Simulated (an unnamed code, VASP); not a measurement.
# Sr6Mg23 (Fm-3m): VASP beside the unnamed code, part 2 of 2

Wanted: the spread between two codes on one cell, functional and k mesh. The structure shown is the start of the unnamed-code relaxation below; VASP solves that cell, so the two are compared at the walk's first step.

VASP 6.6.1 and the unnamed code.

So far: The starting structure; the unnamed code: relaxation, PBE.

### 3. VASP: single point, PBE, start cell

Level of this step: PBE; plane waves and PAW (Sr_sv, Mg) (VASP).

The same cell, functional, mesh and smearing now go to VASP, with its own data sets.

Lines of VASP's logs that name or quote its potential files are left out.

INCAR reads:

```
SYSTEM = Sr6Mg23
PREC = Accurate
ENCUT = 520
EDIFF = 1E-06
NELM = 120
ISMEAR = -1
SIGMA = 0.05
LREAL = .FALSE.
ALGO = Normal
GGA = PE
NBANDS = 76
LORBIT = 11
LWAVE = .FALSE.
LCHARG = .FALSE.
ISIF = 2
LASPH = .TRUE.
GGA_COMPAT = .FALSE.
KPAR = 4
```

POSCAR reads:

```
Sr6Mg23
1.0
    0.0000000000      7.4310460000      7.4310460000
    7.4310460000      0.0000000000      7.4310460000
    7.4310460000      7.4310460000      0.0000000000
Sr Mg
6 23
Direct
    0.2067828674      0.2067828674      0.7932171326
    0.2067828674      0.7932171326      0.7932171326
    0.7932171326      0.2067828674      0.2067828674
    0.2067828674      0.7932171326      0.2067828674
    0.7932171326      0.2067828674      0.7932171326
    0.7932171326      0.7932171326      0.2067828674
    0.5000000000      0.5000000000      0.5000000000
    0.5000000000      0.5000000000      0.0000000000
    0.0000000000      0.5000000000      0.5000000000
    0.5000000000      0.0000000000      0.0000000000
    0.0000000000      0.0000000000      0.5000000000
    0.0000000000      0.5000000000      0.0000000000
    0.5000000000      0.0000000000      0.5000000000
    0.6222263326      0.1333210022      0.6222263326
    0.3777736674      0.3777736674      0.8666789978
    0.8666789978      0.3777736674      0.3777736674
    0.3777736674      0.3777736674      0.3777736674
    0.1333210022      0.6222263326      0.6222263326
    0.6222263326      0.6222263326      0.6222263326
    0.6222263326      0.6222263326      0.1333210022
    0.3777736674      0.8666789978      0.3777736674
    0.8254454016      0.5236637951      0.8254454016
    0.1745545984      0.1745545984      0.4763362049
    0.4763362049      0.1745545984      0.1745545984
    0.1745545984      0.1745545984      0.1745545984
    0.5236637951      0.8254454016      0.8254454016
    0.8254454016      0.8254454016      0.8254454016
    0.8254454016      0.8254454016      0.5236637951
    0.1745545984      0.4763362049      0.1745545984
```

KPOINTS reads:

```
Automatic mesh
0
Gamma
5 5 5
0 0 0
```

Potentials, in the order of the species: Sr_sv and Mg (PBE family, release 64).

On the command line:

```sh
$ mpirun -np 4 vasp_std
```

Numbers of over 12 decimals in the logs are rounded to 6 here.

The program printed:

```text
[banner, memory and clock lines left out]
running    4 mpi-ranks, on    1 nodes
 distrk:  each k-point on    1 cores,    4 groups
 distr:  one band on    1 cores,    1 groups

 POSCAR found type information on POSCAR SrMg
 POSCAR found :  2 types and      29 ions
|                                                                             |
|               ----> ADVICE to this user running VASP <----                  |
|                                                                             |
|     You have a (more or less) 'large supercell' and for larger cells it     |
|     might be more efficient to use real-space projection operators.         |
|     Therefore, try LREAL= Auto in the INCAR file.                           |
|     Mind: For very accurate calculation, you might also keep the            |
|     reciprocal projection scheme (i.e. LREAL=.FALSE.).                      |
|                                                                             |

 LDA part: xc-table for (Slater+PW92), standard interpolation
 POSCAR, INCAR and KPOINTS ok, starting setup
 FFT: planning ... GRIDC
 FFT: planning ... GRID_SOFT
 FFT: planning ... GRID
 WAVECAR not read
 entering main loop
       N       E                     dE             d eps       ncg     rms          rms(c)
DAV:   1     0.512687340526E+03    0.51269E+03   -0.39470E+04  1584   0.110E+03
DAV:   2     0.616892649158E+01   -0.50652E+03   -0.48966E+03  1736   0.228E+02
DAV:   3    -0.432307508960E+02   -0.49400E+02   -0.48567E+02  2032   0.517E+01
DAV:   4    -0.469650702986E+02   -0.37343E+01   -0.36996E+01  2504   0.133E+01
DAV:   5    -0.471081703263E+02   -0.14310E+00   -0.14298E+00  2128   0.225E+00    0.381E+01
DAV:   6    -0.468894988109E+02    0.21867E+00   -0.43730E-01  1788   0.202E+00    0.212E+01
DAV:   7    -0.468279473497E+02    0.61551E-01   -0.31592E-01  1904   0.204E+00    0.123E+00
DAV:   8    -0.468215262561E+02    0.64211E-02   -0.33545E-02  1940   0.412E-01    0.582E-01
DAV:   9    -0.468201625527E+02    0.13637E-02   -0.48107E-03  2024   0.199E-01    0.871E-02
DAV:  10    -0.468202127418E+02   -0.50189E-04   -0.75445E-04  2388   0.532E-02    0.728E-02
DAV:  11    -0.468202352912E+02   -0.22549E-04   -0.48110E-05  1952   0.203E-02    0.306E-02
DAV:  12    -0.468202440128E+02   -0.87215E-05   -0.10344E-05  1780   0.106E-02    0.787E-03
DAV:  13    -0.468202434266E+02    0.58613E-06   -0.12604E-06  1088   0.328E-03
   1 F= -.46820243E+02 E0= -.46737522E+02  d E =-.165442E+00
```

Hardware: 4 MPI ranks of Intel Xeon Platinum 8488C (Sapphire Rapids), shared host.

Parts of OUTCAR (step 3):

```text
ion  position               nearest neighbor table
   1  0.207  0.207  0.793-  14 3.61  15 3.61  17 3.61  18 3.61  23 3.70  22 3.70  26 3.70  25 3.70
                             9 3.77  10 3.77  12 3.77  13 3.77   2 4.35   3 4.35   4 4.35   5 4.35
   2  0.207  0.793  0.793-  15 3.61  18 3.61  19 3.61  21 3.61  26 3.70  23 3.70  29 3.70  27 3.70
                             8 3.77  11 3.77  12 3.77  13 3.77   1 4.35   4 4.35   5 4.35   6 4.35
   3  0.793  0.207  0.207-  14 3.61  16 3.61  17 3.61  20 3.61  24 3.70  22 3.70  28 3.70  25 3.70
                             8 3.77  11 3.77  12 3.77  13 3.77   1 4.35   4 4.35   5 4.35   6 4.35
   4  0.207  0.793  0.207-  17 3.61  18 3.61  20 3.61  21 3.61  29 3.70  28 3.70  26 3.70  25 3.70
                             8 3.77   9 3.77  10 3.77  11 3.77   1 4.35   2 4.35   3 4.35   6 4.35
   5  0.793  0.207  0.793-  14 3.61  15 3.61  16 3.61  19 3.61  22 3.70  23 3.70  24 3.70  27 3.70
                             8 3.77   9 3.77  10 3.77  11 3.77   1 4.35   2 4.35   3 4.35   6 4.35
   6  0.793  0.793  0.207-  16 3.61  19 3.61  20 3.61  21 3.61  28 3.70  24 3.70  29 3.70  27 3.70
                             9 3.77  10 3.77  12 3.77  13 3.77   2 4.35   3 4.35   4 4.35   5 4.35
   7  0.500  0.500  0.500-  17 3.15  19 3.15  16 3.15  14 3.15  18 3.15  15 3.15  20 3.15  21 3.15
                             3 4.36   4 4.36   5 4.36   6 4.36   1 4.36   2 4.36
   8  0.500  0.500  0.000-  22 3.04  24 3.04  26 3.04  29 3.04  15 3.24  17 3.24  19 3.24  20 3.24
                             2 3.77   3 3.77   4 3.77   5 3.77
   9  0.000  0.500  0.500-  23 3.04  28 3.04  22 3.04  29 3.04  16 3.24  17 3.24  18 3.24  19 3.24
                             1 3.77   4 3.77   5 3.77   6 3.77
  10  0.500  0.000  0.000-  25 3.04  27 3.04  26 3.04  24 3.04  14 3.24  15 3.24  20 3.24  21 3.24
                             1 3.77   4 3.77   5 3.77   6 3.77
  11  0.000  0.000  0.500-  25 3.04  27 3.04  23 3.04  28 3.04  14 3.24  16 3.24  18 3.24  21 3.24
                             2 3.77   3 3.77   4 3.77   5 3.77
  12  0.000  0.500  0.000-  25 3.04  27 3.04  22 3.04  29 3.04  15 3.24  16 3.24  18 3.24  20 3.24
                             1 3.77   2 3.77   3 3.77   6 3.77
  13  0.500  0.000  0.500-  23 3.04  28 3.04  26 3.04  24 3.04  14 3.24  17 3.24  19 3.24  21 3.24
                             1 3.77   2 3.77   3 3.77   6 3.77
  14  0.622  0.133  0.622-   7 3.15  27 3.21  26 3.21  28 3.21  10 3.24  11 3.24  13 3.24   3 3.61
                             5 3.61   1 3.61  15 3.63  16 3.63  17 3.63
  15  0.378  0.378  0.867-   7 3.15  25 3.21  24 3.21  29 3.21   8 3.24  10 3.24  12 3.24   2 3.61
                             5 3.61   1 3.61  14 3.63  18 3.63  19 3.63
  16  0.867  0.378  0.378-   7 3.15  25 3.21  23 3.21  29 3.21   9 3.24  11 3.24  12 3.24   5 3.61
                             6 3.61   3 3.61  14 3.63  19 3.63  20 3.63
  17  0.378  0.378  0.378-   7 3.15  23 3.21  24 3.21  29 3.21   8 3.24   9 3.24  13 3.24   3 3.61
                             4 3.61   1 3.61  14 3.63  18 3.63  20 3.63
  18  0.133  0.622  0.622-   7 3.15  27 3.21  22 3.21  28 3.21   9 3.24  11 3.24  12 3.24   2 3.61
                             4 3.61   1 3.61  15 3.63  17 3.63  21 3.63
  19  0.622  0.622  0.622-   7 3.15  22 3.21  26 3.21  28 3.21   8 3.24   9 3.24  13 3.24   5 3.61
                             6 3.61   2 3.61  15 3.63  16 3.63  21 3.63
  20  0.622  0.622  0.133-   7 3.15  27 3.21  26 3.21  22 3.21   8 3.24  10 3.24  12 3.24   4 3.61
                             6 3.61   3 3.61  16 3.63  17 3.63  21 3.63
  21  0.378  0.867  0.378-   7 3.15  25 3.21  24 3.21  23 3.21  10 3.24  11 3.24  13 3.24   4 3.61
                             6 3.61   2 3.61  18 3.63  19 3.63  20 3.63
  22  0.825  0.524  0.825-   8 3.04   9 3.04  12 3.04  26 3.17  27 3.17  28 3.17  19 3.21  20 3.21
                            18 3.21   5 3.70   1 3.70   3 3.70
  23  0.175  0.175  0.476-   9 3.04  13 3.04  11 3.04  24 3.17  25 3.17  29 3.17  17 3.21  21 3.21
                            16 3.21   1 3.70   5 3.70   2 3.70
  24  0.476  0.175  0.175-   8 3.04  13 3.04  10 3.04  23 3.17  25 3.17  29 3.17  17 3.21  21 3.21
                            15 3.21   3 3.70   6 3.70   5 3.70
  25  0.175  0.175  0.175-  10 3.04  11 3.04  12 3.04  23 3.17  24 3.17  29 3.17  15 3.21  16 3.21
                            21 3.21   1 3.70   3 3.70   4 3.70
  26  0.524  0.825  0.825-   8 3.04  13 3.04  10 3.04  22 3.17  27 3.17  28 3.17  19 3.21  20 3.21
                            14 3.21   2 3.70   4 3.70   1 3.70
  27  0.825  0.825  0.825-  10 3.04  11 3.04  12 3.04  22 3.17  26 3.17  28 3.17  14 3.21  18 3.21
                            20 3.21   2 3.70   5 3.70   6 3.70
  28  0.825  0.825  0.524-   9 3.04  13 3.04  11 3.04  22 3.17  26 3.17  27 3.17  19 3.21  14 3.21
                            18 3.21   6 3.70   3 3.70   4 3.70
  29  0.175  0.476  0.175-   8 3.04   9 3.04  12 3.04  23 3.17  24 3.17  25 3.17  17 3.21  15 3.21
                            16 3.21   4 3.70   6 3.70   2 3.70

  LATTYP: Found a face centered cubic cell.
 ALAT       =    14.8620920000

 Subroutine GETGRP returns: Found 48 space group operations
 (whereof 48 operations were pure point group operations)

The static configuration has the point symmetry O_h .

 Found     10 irreducible k-points:

   k-points           NKPTS =     10   k-points in BZ     NKDIM =     10   number of bands    NBANDS=     76

   dimension x,y,z NGX =    80 NGY =   80 NGZ =   80
   dimension x,y,z NGXF=   160 NGYF=  160 NGZF=  160

   ENCUT  =  520.0 eV  38.22 Ry    6.18 a.u.  19.54 19.54 19.54*2*pi/ulx,y,z

   NELECT =     106.0000    total number of electrons

 k-points in reciprocal lattice and weights: Automatic mesh
   0.00000000  0.00000000  0.00000000       0.008
   0.20000000  0.00000000  0.00000000       0.064
   0.40000000  0.00000000  0.00000000       0.064
   0.20000000  0.20000000  0.00000000       0.048
   0.40000000  0.20000000  0.00000000       0.192
  -0.40000000  0.20000000  0.00000000       0.192
  -0.20000000  0.20000000  0.00000000       0.096
   0.40000000  0.40000000  0.00000000       0.048
  -0.40000000  0.40000000  0.00000000       0.096
  -0.40000000  0.40000000  0.20000000       0.192

 average (electrostatic) potential at core
       1 -39.7144       2 -39.7144       3 -39.7144       4 -39.7144       5 -39.7144
       6 -39.7144       7 -39.6869       8 -39.4328       9 -39.4328      10 -39.4328
      11 -39.4328      12 -39.4328      13 -39.4328      14 -39.6463      15 -39.6463
      16 -39.6463      17 -39.6463      18 -39.6463      19 -39.6463      20 -39.6463
      21 -39.6463      22 -39.3577      23 -39.3577      24 -39.3577      25 -39.3577
      26 -39.3577      27 -39.3577      28 -39.3577      29 -39.3577

 E-fermi :   2.1992

 k-point     1 :       0.0000    0.0000    0.0000
  band No.  band energies     occupation
    ...
     47       1.6456      1.99997
     48       1.6456      1.99997
     49       1.8164      1.99905
     50       2.0014      1.96243
     51       2.0014      1.96243
     52       2.2875      0.29194
     53       2.6180      0.00046
     54       2.6180      0.00046
     55       2.6180      0.00046
     56       2.7235      0.00006
    ...

 k-point     2 :       0.2000    0.0000    0.0000
  band No.  band energies     occupation
    ...
     48       1.6688      1.99995
     49       1.8304      1.99875
     50       1.8324      1.99870
     51       1.8324      1.99870
     52       2.1189      1.66559
     53       2.3702      0.06326
     54       2.3702      0.06326
     55       2.4075      0.03055
     56       2.5124      0.00380
     57       2.7522      0.00003
    ...

 k-point     3 :       0.4000    0.0000    0.0000
  band No.  band energies     occupation
    ...
     51       1.9915      1.96904
     52       1.9915      1.96904
     53       2.1970      1.02220
     54       2.2276      0.72347
     55       2.2276      0.72347
     56       2.3660      0.06865
     57       2.6346      0.00033
     58       2.6346      0.00033
     59       2.8799      0.00000
     60       2.8799      0.00000
    ...

  Total        1.3106547      1.3106547      1.3106547     -0.0000000     -0.0000000     -0.0000000
  in kB        2.5586980      2.5586980      2.5586980     -0.0000000     -0.0000000     -0.0000000
  external PRESSURE =       2.5586980 kB  Pullay stress =       0.0000000 kB

  energy-cutoff  :      520.00
  volume of cell :      820.69
      direct lattice vectors                 reciprocal lattice vectors
     0.000000000  7.431046000  7.431046000    -0.067285279  0.067285279  0.067285279
     7.431046000  0.000000000  7.431046000     0.067285279 -0.067285279  0.067285279
     7.431046000  7.431046000  0.000000000     0.067285279  0.067285279 -0.067285279

 POSITION                                       TOTAL-FORCE (eV/Angst)
 -----------------------------------------------------------------------------------
      7.43105      7.43105      3.07323        -0.000000      0.000000     -0.008653
     11.78887      7.43105      7.43105         0.008653      0.000000     -0.000000
      3.07323      7.43105      7.43105        -0.008653      0.000000     -0.000000
      7.43105      3.07323      7.43105        -0.000000     -0.008653     -0.000000
      7.43105     11.78887      7.43105        -0.000000      0.008653     -0.000000
      7.43105      7.43105     11.78887        -0.000000      0.000000      0.008653
      7.43105      7.43105      7.43105        -0.000000      0.000000     -0.000000
      3.71552      3.71552      7.43105        -0.000000      0.000000     -0.000000
      7.43105      3.71552      3.71552        -0.000000      0.000000     -0.000000
      0.00000      3.71552      3.71552        -0.000000      0.000000     -0.000000
      3.71552      3.71552      0.00000        -0.000000      0.000000     -0.000000
      3.71552      0.00000      3.71552        -0.000000      0.000000     -0.000000
      3.71552      7.43105      3.71552        -0.000000      0.000000     -0.000000
      5.61451      9.24758      5.61451         0.025594     -0.025594      0.025594
      9.24758      9.24758      5.61451        -0.025594     -0.025594      0.025594
      5.61451      9.24758      9.24758         0.025594     -0.025594     -0.025594
      5.61451      5.61451      5.61451         0.025594      0.025594      0.025594
      9.24758      5.61451      5.61451        -0.025594      0.025594      0.025594
      9.24758      9.24758      9.24758        -0.025594     -0.025594     -0.025594
      5.61451      5.61451      9.24758         0.025594      0.025594     -0.025594
      9.24758      5.61451      9.24758        -0.025594      0.025594     -0.025594
     10.02529     12.26785     10.02529        -0.000438      0.000438     -0.000438
      4.83680      4.83680      2.59425         0.000438      0.000438     -0.000438
      2.59425      4.83680      4.83680        -0.000438      0.000438      0.000438
      2.59425      2.59425      2.59425        -0.000438     -0.000438     -0.000438
     12.26785     10.02529     10.02529         0.000438     -0.000438     -0.000438
     12.26785     12.26785     12.26785         0.000438      0.000438      0.000438
     10.02529     10.02529     12.26785        -0.000438     -0.000438      0.000438
      4.83680      2.59425      4.83680         0.000438     -0.000438      0.000438
 -----------------------------------------------------------------------------------
    total drift:                               -0.000000     -0.000000     -0.000000

  FREE ENERGIE OF THE ION-ELECTRON SYSTEM (eV)
  ---------------------------------------------------
  free  energy   TOTEN  =       -46.8202434266 eV

  energy  without entropy=      -46.6548015425  energy(sigma->0) =      -46.73752248

 total charge
# of ion       s       p       d       tot
------------------------------------------
    1        2.033   5.749   0.181   7.964
    2        2.033   5.749   0.181   7.964
    3        2.033   5.749   0.181   7.964
    4        2.033   5.749   0.181   7.964
    5        2.033   5.749   0.181   7.964
    6        2.033   5.749   0.181   7.964
    7        0.201   0.124   0.007   0.332
    8        0.216   0.130   0.009   0.355
    9        0.216   0.130   0.009   0.355
   10        0.216   0.130   0.009   0.355
   11        0.216   0.130   0.009   0.355
   12        0.216   0.130   0.009   0.355
   13        0.216   0.130   0.009   0.355
   14        0.214   0.115   0.008   0.338
   15        0.214   0.115   0.008   0.338
   16        0.214   0.115   0.008   0.338
   17        0.214   0.115   0.008   0.338
   18        0.214   0.115   0.008   0.338
   19        0.214   0.115   0.008   0.338
   20        0.214   0.115   0.008   0.338
   21        0.214   0.115   0.008   0.338
   22        0.222   0.131   0.009   0.363
   23        0.222   0.131   0.009   0.363
   24        0.222   0.131   0.009   0.363
   25        0.222   0.131   0.009   0.363
   26        0.222   0.131   0.009   0.363
   27        0.222   0.131   0.009   0.363
   28        0.222   0.131   0.009   0.363
   29        0.222   0.131   0.009   0.363
--------------------------------------------------
tot         17.188  37.372   1.290  55.850

[... 3 further parts left out ...]
```

The run ends at a pressure of 0.26 GPa, with forces up to 0.044 eV/Å.

### 4. Differences

Known differences besides the potentials themselves: the data sets hold 290 valence electrons in the unnamed code (on its default PAW (the set named soft_2) files) and 106 in VASP; the cutoff is 420 eV in the unnamed code and 520 eV in VASP. Total energies have different zeros and are not compared.

The largest component of a force difference here is 5 meV/Å.

### 5. What came out

- r.m.s. force difference (single point, PBE, start cell): 2.8 meV/Å

**Reading.** The r.m.s. force difference is 2.8 meV/Å (single point, PBE, start cell), within the 12 meV/Å picked in this series as the mark of a large difference. The data sets hold unlike numbers of valence electrons (290 in the unnamed code and 106 in VASP), so part of the differences may come from the potentials. How closely two codes agree says nothing of how well the functional describes the real material.

[Lines on the potential files, build, host, timing and source positions are cut from VASP's logs without a mark.]

[Logs are printed without paths, hosts, clocks, repeated set-up lines and the standing remarks that a program may print on its own settings, such as how far it seeks lower states.]

[Hosts, paths, dates, database ids (printed as entryN), source tags and the programs' standing remarks are cut or masked in the printed files.]

[VASP runs that did not converge can be left out without a line of their own.]
